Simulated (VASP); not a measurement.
# ScPt (Pm-3m) in VASP: single point with PBEsol

Aim: the single point of ScPt with PBEsol.

All numbers are computed with VASP 6.6.1; they aren't measurements. Logs are shortened: lines on timing, memory, paths and dates and some standing lists are left out, and cuts for length are marked.

### 1 The cell of the first run

The structure is cubic, space group Pm-3m (No. 221). Conventional cell: a = 3.261 Å, b = 3.261 Å, c = 3.261 Å, α = 90.00°, β = 90.00°, γ = 90.00°. Sc (site symmetry m-3m) has 8 Pt at 2.82 Å and 6 Sc at 3.26 Å within 3.7 Å. Within 3.7 Å of Pt (site symmetry m-3m) lie 8 Sc at 2.82 Å and 6 Pt at 3.26 Å.

### 2 Single point, PBEsol

The input, INCAR:

```
SYSTEM = ScPt
PREC     = Accurate       ! precision mode
ENCUT    = 520            ! plane-wave cutoff, eV
EDIFF    = 1E-6           ! SCF threshold, eV
ISMEAR   = -1             ! smearing method
SIGMA    = 0.1            ! smearing width, eV
LREAL    = .FALSE.        ! projectors in reciprocal space
LASPH    = .TRUE.         ! aspherical terms in the spheres
NELM     = 100            ! most SCF steps
ALGO     = Normal         ! electronic algorithm
ISIF     = 2              ! what is computed and relaxed
LWAVE    = .FALSE.        ! write WAVECAR
LCHARG   = .FALSE.        ! write CHGCAR
GGA      = PS             ! functional
NBANDS   = 18             ! bands
```

The input, KPOINTS:

```
Automatic mesh
0
G
  12 12 12
  0 0 0
```

The input, POSCAR:

```
ScPt
1.0
    3.2611220079      0.0000000000      0.0000000000
    0.0000000000      3.2611220079      0.0000000000
    0.0000000000      0.0000000000      3.2611220079
Sc Pt
1 1
Direct
    0.5000000000      0.5000000000      0.5000000000
    0.0000000000      0.0000000000      0.0000000000
```

Potentials or basis: VASP PAW PBE potentials, release 64 (Sc_sv, Pt).

Started as:

```
$ cat potpaw_PBE.64/Sc_sv/POTCAR potpaw_PBE.64/Pt/POTCAR > POTCAR
$ mpirun -np 1 vasp_std > vasp.out
```

OUTCAR:

```text
SYSTEM = ScPt
   PREC = Accurate
   ENCUT = 520
   EDIFF = 1E-6
   ISMEAR = -1
   LREAL = .FALSE.
   LASPH = .TRUE.
   NELM = 100
   ISIF = 2
   GGA = PS

 ion  position               nearest neighbor table
   1  0.500  0.500  0.500-   2 2.82   2 2.82   2 2.82   2 2.82   2 2.82   2 2.82   2 2.82   2 2.82

   2  0.000  0.000  0.000-   1 2.82   1 2.82   1 2.82   1 2.82   1 2.82   1 2.82   1 2.82   1 2.82

  LATTYP: Found a simple cubic cell.
 ALAT       =     3.2611220079

  Lattice vectors:

 A1 = (   3.2611220079,   0.0000000000,   0.0000000000)
 A2 = (   0.0000000000,   3.2611220079,   0.0000000000)
 A3 = (   0.0000000000,   0.0000000000,   3.2611220079)

Analysis of symmetry for initial positions (statically):
=====================================================================
 Subroutine PRICEL returns:
 Original cell was already a primitive cell.

 Routine SETGRP: Setting up the symmetry group for a
 simple cubic supercell.

 Subroutine GETGRP returns: Found 48 space group operations
 (whereof 48 operations were pure point group operations)
 out of a pool of 48 trial point group operations.

The static configuration has the point symmetry O_h .

Analysis of symmetry for dynamics (positions and initial velocities):
=====================================================================
 Subroutine PRICEL returns:
 Original cell was already a primitive cell.

 Routine SETGRP: Setting up the symmetry group for a
 simple cubic supercell.

 Subroutine GETGRP returns: Found 48 space group operations
 (whereof 48 operations were pure point group operations)
 out of a pool of 48 trial point group operations.

The dynamic configuration has the point symmetry O_h .

 Subroutine INISYM returns: Found 48 space group operations
 (whereof 48 operations are pure point group operations),
 and found     1 'primitive' translations

----------------------------------------------------------------------------------------

                                     Primitive cell

  volume of cell :      34.6818

  direct lattice vectors                    reciprocal lattice vectors
     3.261122008  0.000000000  0.000000000     0.306642928  0.000000000  0.000000000
     0.000000000  3.261122008  0.000000000     0.000000000  0.306642928  0.000000000
     0.000000000  0.000000000  3.261122008     0.000000000  0.000000000  0.306642928

  length of vectors
     3.261122008  3.261122008  3.261122008     0.306642928  0.306642928  0.306642928

  position of ions in fractional coordinates (direct lattice)
     0.500000000  0.500000000  0.500000000
     0.000000000  0.000000000  0.000000000

  ion indices of the primitive-cell ions
   primitive index   ion index
                 1           1
                 2           2

----------------------------------------------------------------------------------------

 KPOINTS: Automatic mesh

Automatic generation of k-mesh.
 Grid dimensions read from file:
 generate k-points for:   12   12   12

 Generating k-lattice:

  Cartesian coordinates                     Fractional coordinates (reciprocal lattice)
     0.025553577  0.000000000  0.000000000     0.083333333  0.000000000  0.000000000
     0.000000000  0.025553577  0.000000000     0.000000000  0.083333333  0.000000000
     0.000000000  0.000000000  0.025553577     0.000000000  0.000000000  0.083333333

  Length of vectors
     0.025553577  0.025553577  0.025553577

  Shift w.r.t. Gamma in fractional coordinates (k-lattice)
     0.000000000  0.000000000  0.000000000

 Subroutine IBZKPT returns following result:
 ===========================================

 Found     84 irreducible k-points:

 Following reciprocal coordinates:
            Coordinates               Weight
  0.000000  0.000000  0.000000      1.000000
  0.083333  0.000000  0.000000      6.000000
  0.166667  0.000000  0.000000      6.000000
  0.250000  0.000000  0.000000      6.000000
  0.333333  0.000000  0.000000      6.000000
  0.416667  0.000000  0.000000      6.000000
[... 16 lines left out ...]
  0.333333  0.333333  0.000000     12.000000
  0.416667  0.333333  0.000000     24.000000
 [... further k-points ...]
   k-points           NKPTS =     84   k-points in BZ     NKDIM =     84   number of bands    NBANDS=     18
   number of dos      NEDOS =    301   number of ions     NIONS =      2
   total plane-waves  NPLWV =  13824
   dimension x,y,z NGX =    24 NGY =   24 NGZ =   24
   dimension x,y,z NGXF=    48 NGYF=   48 NGZF=   48
   ions per type =               1   1
   NGX,Y,Z   is equivalent  to a cutoff of  12.23, 12.23, 12.23 a.u.
   NGXF,Y,Z  is equivalent  to a cutoff of  24.47, 24.47, 24.47 a.u.
 SYSTEM =  ScPt
   PREC   = accura    normal or accurate (medium, high low for compatibility)
   ISTART =      0    job   : 0-new  1-cont  2-samecut
   ICHARG =      2    charge: 1-file 2-atom 10-const
   ISPIN  =      1    spin polarized calculation?
   LNONCOLLINEAR =      F non collinear calculations
   LSORBIT =      F    spin-orbit coupling
   LASPH  =      T    aspherical Exc in radial PAW
   ENCUT  =  520.0 eV  38.22 Ry    6.18 a.u.   6.06  6.06  6.06*2*pi/ulx,y,z
   NELM   =    100;   NELMIN=  2; NELMDL= -5     # of ELM steps
   EDIFF  = 0.1E-05   stopping-criterion for ELM
   LREAL  =      F    real-space projection
   EDIFFG = 0.1E-04   stopping-criterion for IOM
   NSW    =      0    number of steps for IOM
   IBRION =     -1    ionic relax: 0-MD 1-quasi-New 2-CG
   NFREE  =      0    steps in history (QN), initial steepest desc. (CG)
   ISIF   =      2    stress and relaxation
   ISYM   =      2    0-nonsym 1-usesym 2-fastsym
   POTIM  = 0.5000    time-step for ionic-motion
   TEBEG  =    0.0;   TEEND  =   0.0 temperature during run
   PSTRESS=    0.0 pullay stress
   NELECT =      21.0000    total number of electrons
   NUPDOWN=      -1.0000    fix difference up-down
   EMIN   =  10.00;   EMAX   =-10.00  energy-range for DOS
   EFERMI =   0.00;   METHOD = LEGACY
   ISMEAR =    -1;   SIGMA  =   0.10  broadening in eV -4-tet -1-fermi 0-gaus
   EFERMI_NEDOS =   21; number of points for ismear=-14 and -15
   IALGO  =     38    algorithm
   IMIX   =      4    mixing-type and parameters
     AMIX     =   0.40;   BMIX     =  1.00
     AMIX_MAG =   1.60;   BMIX_MAG =  1.00
  volume/ion in A,a.u.               =      17.34       117.02
  Fermi-wavevector in a.u.,A,eV,Ry     =   1.384993  2.617257 26.098768  1.918205
  Thomas-Fermi vector in A             =   2.509445
   LORBIT       =      0    0 simple, 1 ext, 2 COOP (PROOUT), +10 PAW based schemes
   GGA     = PS    functional components
   LHFCALC =     F    Hartree Fock is set to
   AEXX    =    0.0000 exact exchange contribution
   IVDW    =     0    specifies the selected vdW correction
   LEPSILON=     F    determine dielectric tensor
   LRPA    =     F    only Hartree local field effects (RPA)
 non-spin polarized calculation
  energy-cutoff  :      520.00
  volume of cell :       34.68
 maximum number of plane-waves:       968
   NGX = 13   NGY = 13   NGZ = 13

 number of electron      20.9999993 magnetization

 Free energy of the ion-electron system (eV)
  ---------------------------------------------------
  ext. energy  EPLUGINS =         0.00000000
  ---------------------------------------------------
  free energy    TOTEN  =       -15.98893765 eV

  energy without entropy =      -15.94275938  energy(sigma->0) =      -15.96584852

 E-fermi :   7.9636     XC(G=0): -12.1563

 val. band max:        7.9521532419   @ k =   0.4167   0.2500   0.2500
 cond. band min:       7.9702235434   @ k =   0.5000   0.4167   0.0000
 fundamental gap:      0.0180703015
 Fermi energy:         7.9636451812

 k-point     1 :       0.0000    0.0000    0.0000
  band No.  band energies     occupation
      1     -41.5690      2.00000
      2     -20.1897      2.00000
      3     -20.1897      2.00000
      4     -20.1897      2.00000
      5      -0.1967      2.00000
      6       2.7041      2.00000
[... 10 lines left out ...]
     17      15.3140      0.00000
     18      15.3140      0.00000

 k-point     2 :       0.0833    0.0000    0.0000
  band No.  band energies     occupation
      1     -41.5673      2.00000
      2     -20.2070      2.00000
      3     -20.1889      2.00000
      4     -20.1889      2.00000
      5      -0.0677      2.00000
      6       2.7505      2.00000
[... 10 lines left out ...]
     17      15.7470      0.00000
     18      15.7470      0.00000

 k-point     3 :       0.1667    0.0000    0.0000
  band No.  band energies     occupation
      1     -41.5630      2.00000
      2     -20.2541      2.00000
      3     -20.1866      2.00000
      4     -20.1866      2.00000
      5       0.3057      2.00000
      6       2.8835      2.00000
[... 10 lines left out ...]
     17      16.7943      0.00000
     18      16.7943      0.00000

 k-point     4 :       0.2500    0.0000    0.0000
  band No.  band energies     occupation
      1     -41.5570      2.00000
      2     -20.3177      2.00000
      3     -20.1834      2.00000
      4     -20.1834      2.00000
      5       0.8773      2.00000
      6       3.0824      2.00000
[... 375 lines left out ...]
      4     -20.1639      2.00000
      5       2.5424      2.00000
      6       3.2333      2.00000
[... 10 lines left out ...]
     17      16.9265      0.00000
     18      19.0710      0.00000

 k-point    23 :       0.3333    0.3333    0.0000
  band No.  band energies     occupation
      1     -41.5355      2.00000
      2     -20.3564      2.00000
      3     -20.3423      2.00000
      4     -20.1631      2.00000
      5       2.2958      2.00000
      6       3.1739      2.00000
[... 10 lines left out ...]
     17      15.3565      0.00000
     18      19.3951      0.00000

 k-point    24 :       0.4167    0.3333    0.0000
  band No.  band energies     occupation
      1     -41.5318      2.00000
      2     -20.3901      2.00000
      3     -20.3413      2.00000
      4     -20.1588      2.00000
      5       2.4268      2.00000
      6       2.9887      2.00000
[... 10 lines left out ...]
     17      15.5291      0.00000
     18      18.4489      0.00000

 [... further k-points ...]

------------------------ aborting loop because EDIFF is reached ----------------------------------------

  FORCE on cell =-STRESS in cart. coord.  units (eV):
  Direction    XX          YY          ZZ          XY          YZ          ZX
  --------------------------------------------------------------------------------------
  -------------------------------------------------------------------------------------
  Total        0.0268630      0.0268630      0.0268630     -0.0000000     -0.0000000      0.0000000
  in kB        1.2409764      1.2409764      1.2409764     -0.0000000     -0.0000000      0.0000000
  external PRESSURE =       1.2409764 kB  Pullay stress =       0.0000000 kB

 VOLUME and BASIS-vectors are now :
 -----------------------------------------------------------------------------
  energy-cutoff  :      520.00
  volume of cell :       34.68
      direct lattice vectors                 reciprocal lattice vectors
     3.261122008  0.000000000  0.000000000     0.306642928  0.000000000  0.000000000
     0.000000000  3.261122008  0.000000000     0.000000000  0.306642928  0.000000000
     0.000000000  0.000000000  3.261122008     0.000000000  0.000000000  0.306642928

 POSITION                                       TOTAL-FORCE (eV/Angst)
 -----------------------------------------------------------------------------------
      1.63056      1.63056      1.63056         0.000000      0.000000      0.000000
      0.00000      0.00000      0.00000         0.000000      0.000000      0.000000
 -----------------------------------------------------------------------------------
    total drift:                                0.000000      0.000000     -0.000000

  FREE ENERGIE OF THE ION-ELECTRON SYSTEM (eV)
  ---------------------------------------------------
  free  energy   TOTEN  =       -15.9889376483 eV

  energy  without entropy=      -15.9427593834  energy(sigma->0) =      -15.96584852
```

Run time: 44 s. Hardware: 1 thread of Oxide Virtual Turin-like, shared host; peak memory 0.14 GiB.

What came out:

* Free energy: -15.9889 eV
* Pressure: 0.1 GPa
* Band gap on the k mesh: zero (an odd number of electrons rules out a gap without spin polarisation)

Levels at points of the mesh, in eV from the Fermi level:
```
           k point  band 6  band 7  band 8  band 9  band 10  band 11  band 12  band 13  band 14  band 15
(0.00, 0.00, 0.00)   -5.26   -5.26   -2.83   -2.83    -2.83     1.52     1.52     3.56     3.56     3.56
(0.50, 0.00, 0.00)   -4.40   -3.36   -3.22   -3.22    -2.42    -0.87    -0.09     1.24     1.24     2.79
(0.50, 0.50, 0.00)   -5.34   -3.89   -3.89   -1.57    -0.78     0.30     0.30     2.03     3.62     3.62
(0.50, 0.50, 0.50)   -4.33   -4.33   -1.51   -1.51    -1.40    -1.40    -1.40     3.12     3.79     3.79
```

Caveat: the PAW data sets were made with another functional, which shifts forces and pressure a little; spin-orbit coupling is left out, which moves the levels of the heavy elements.
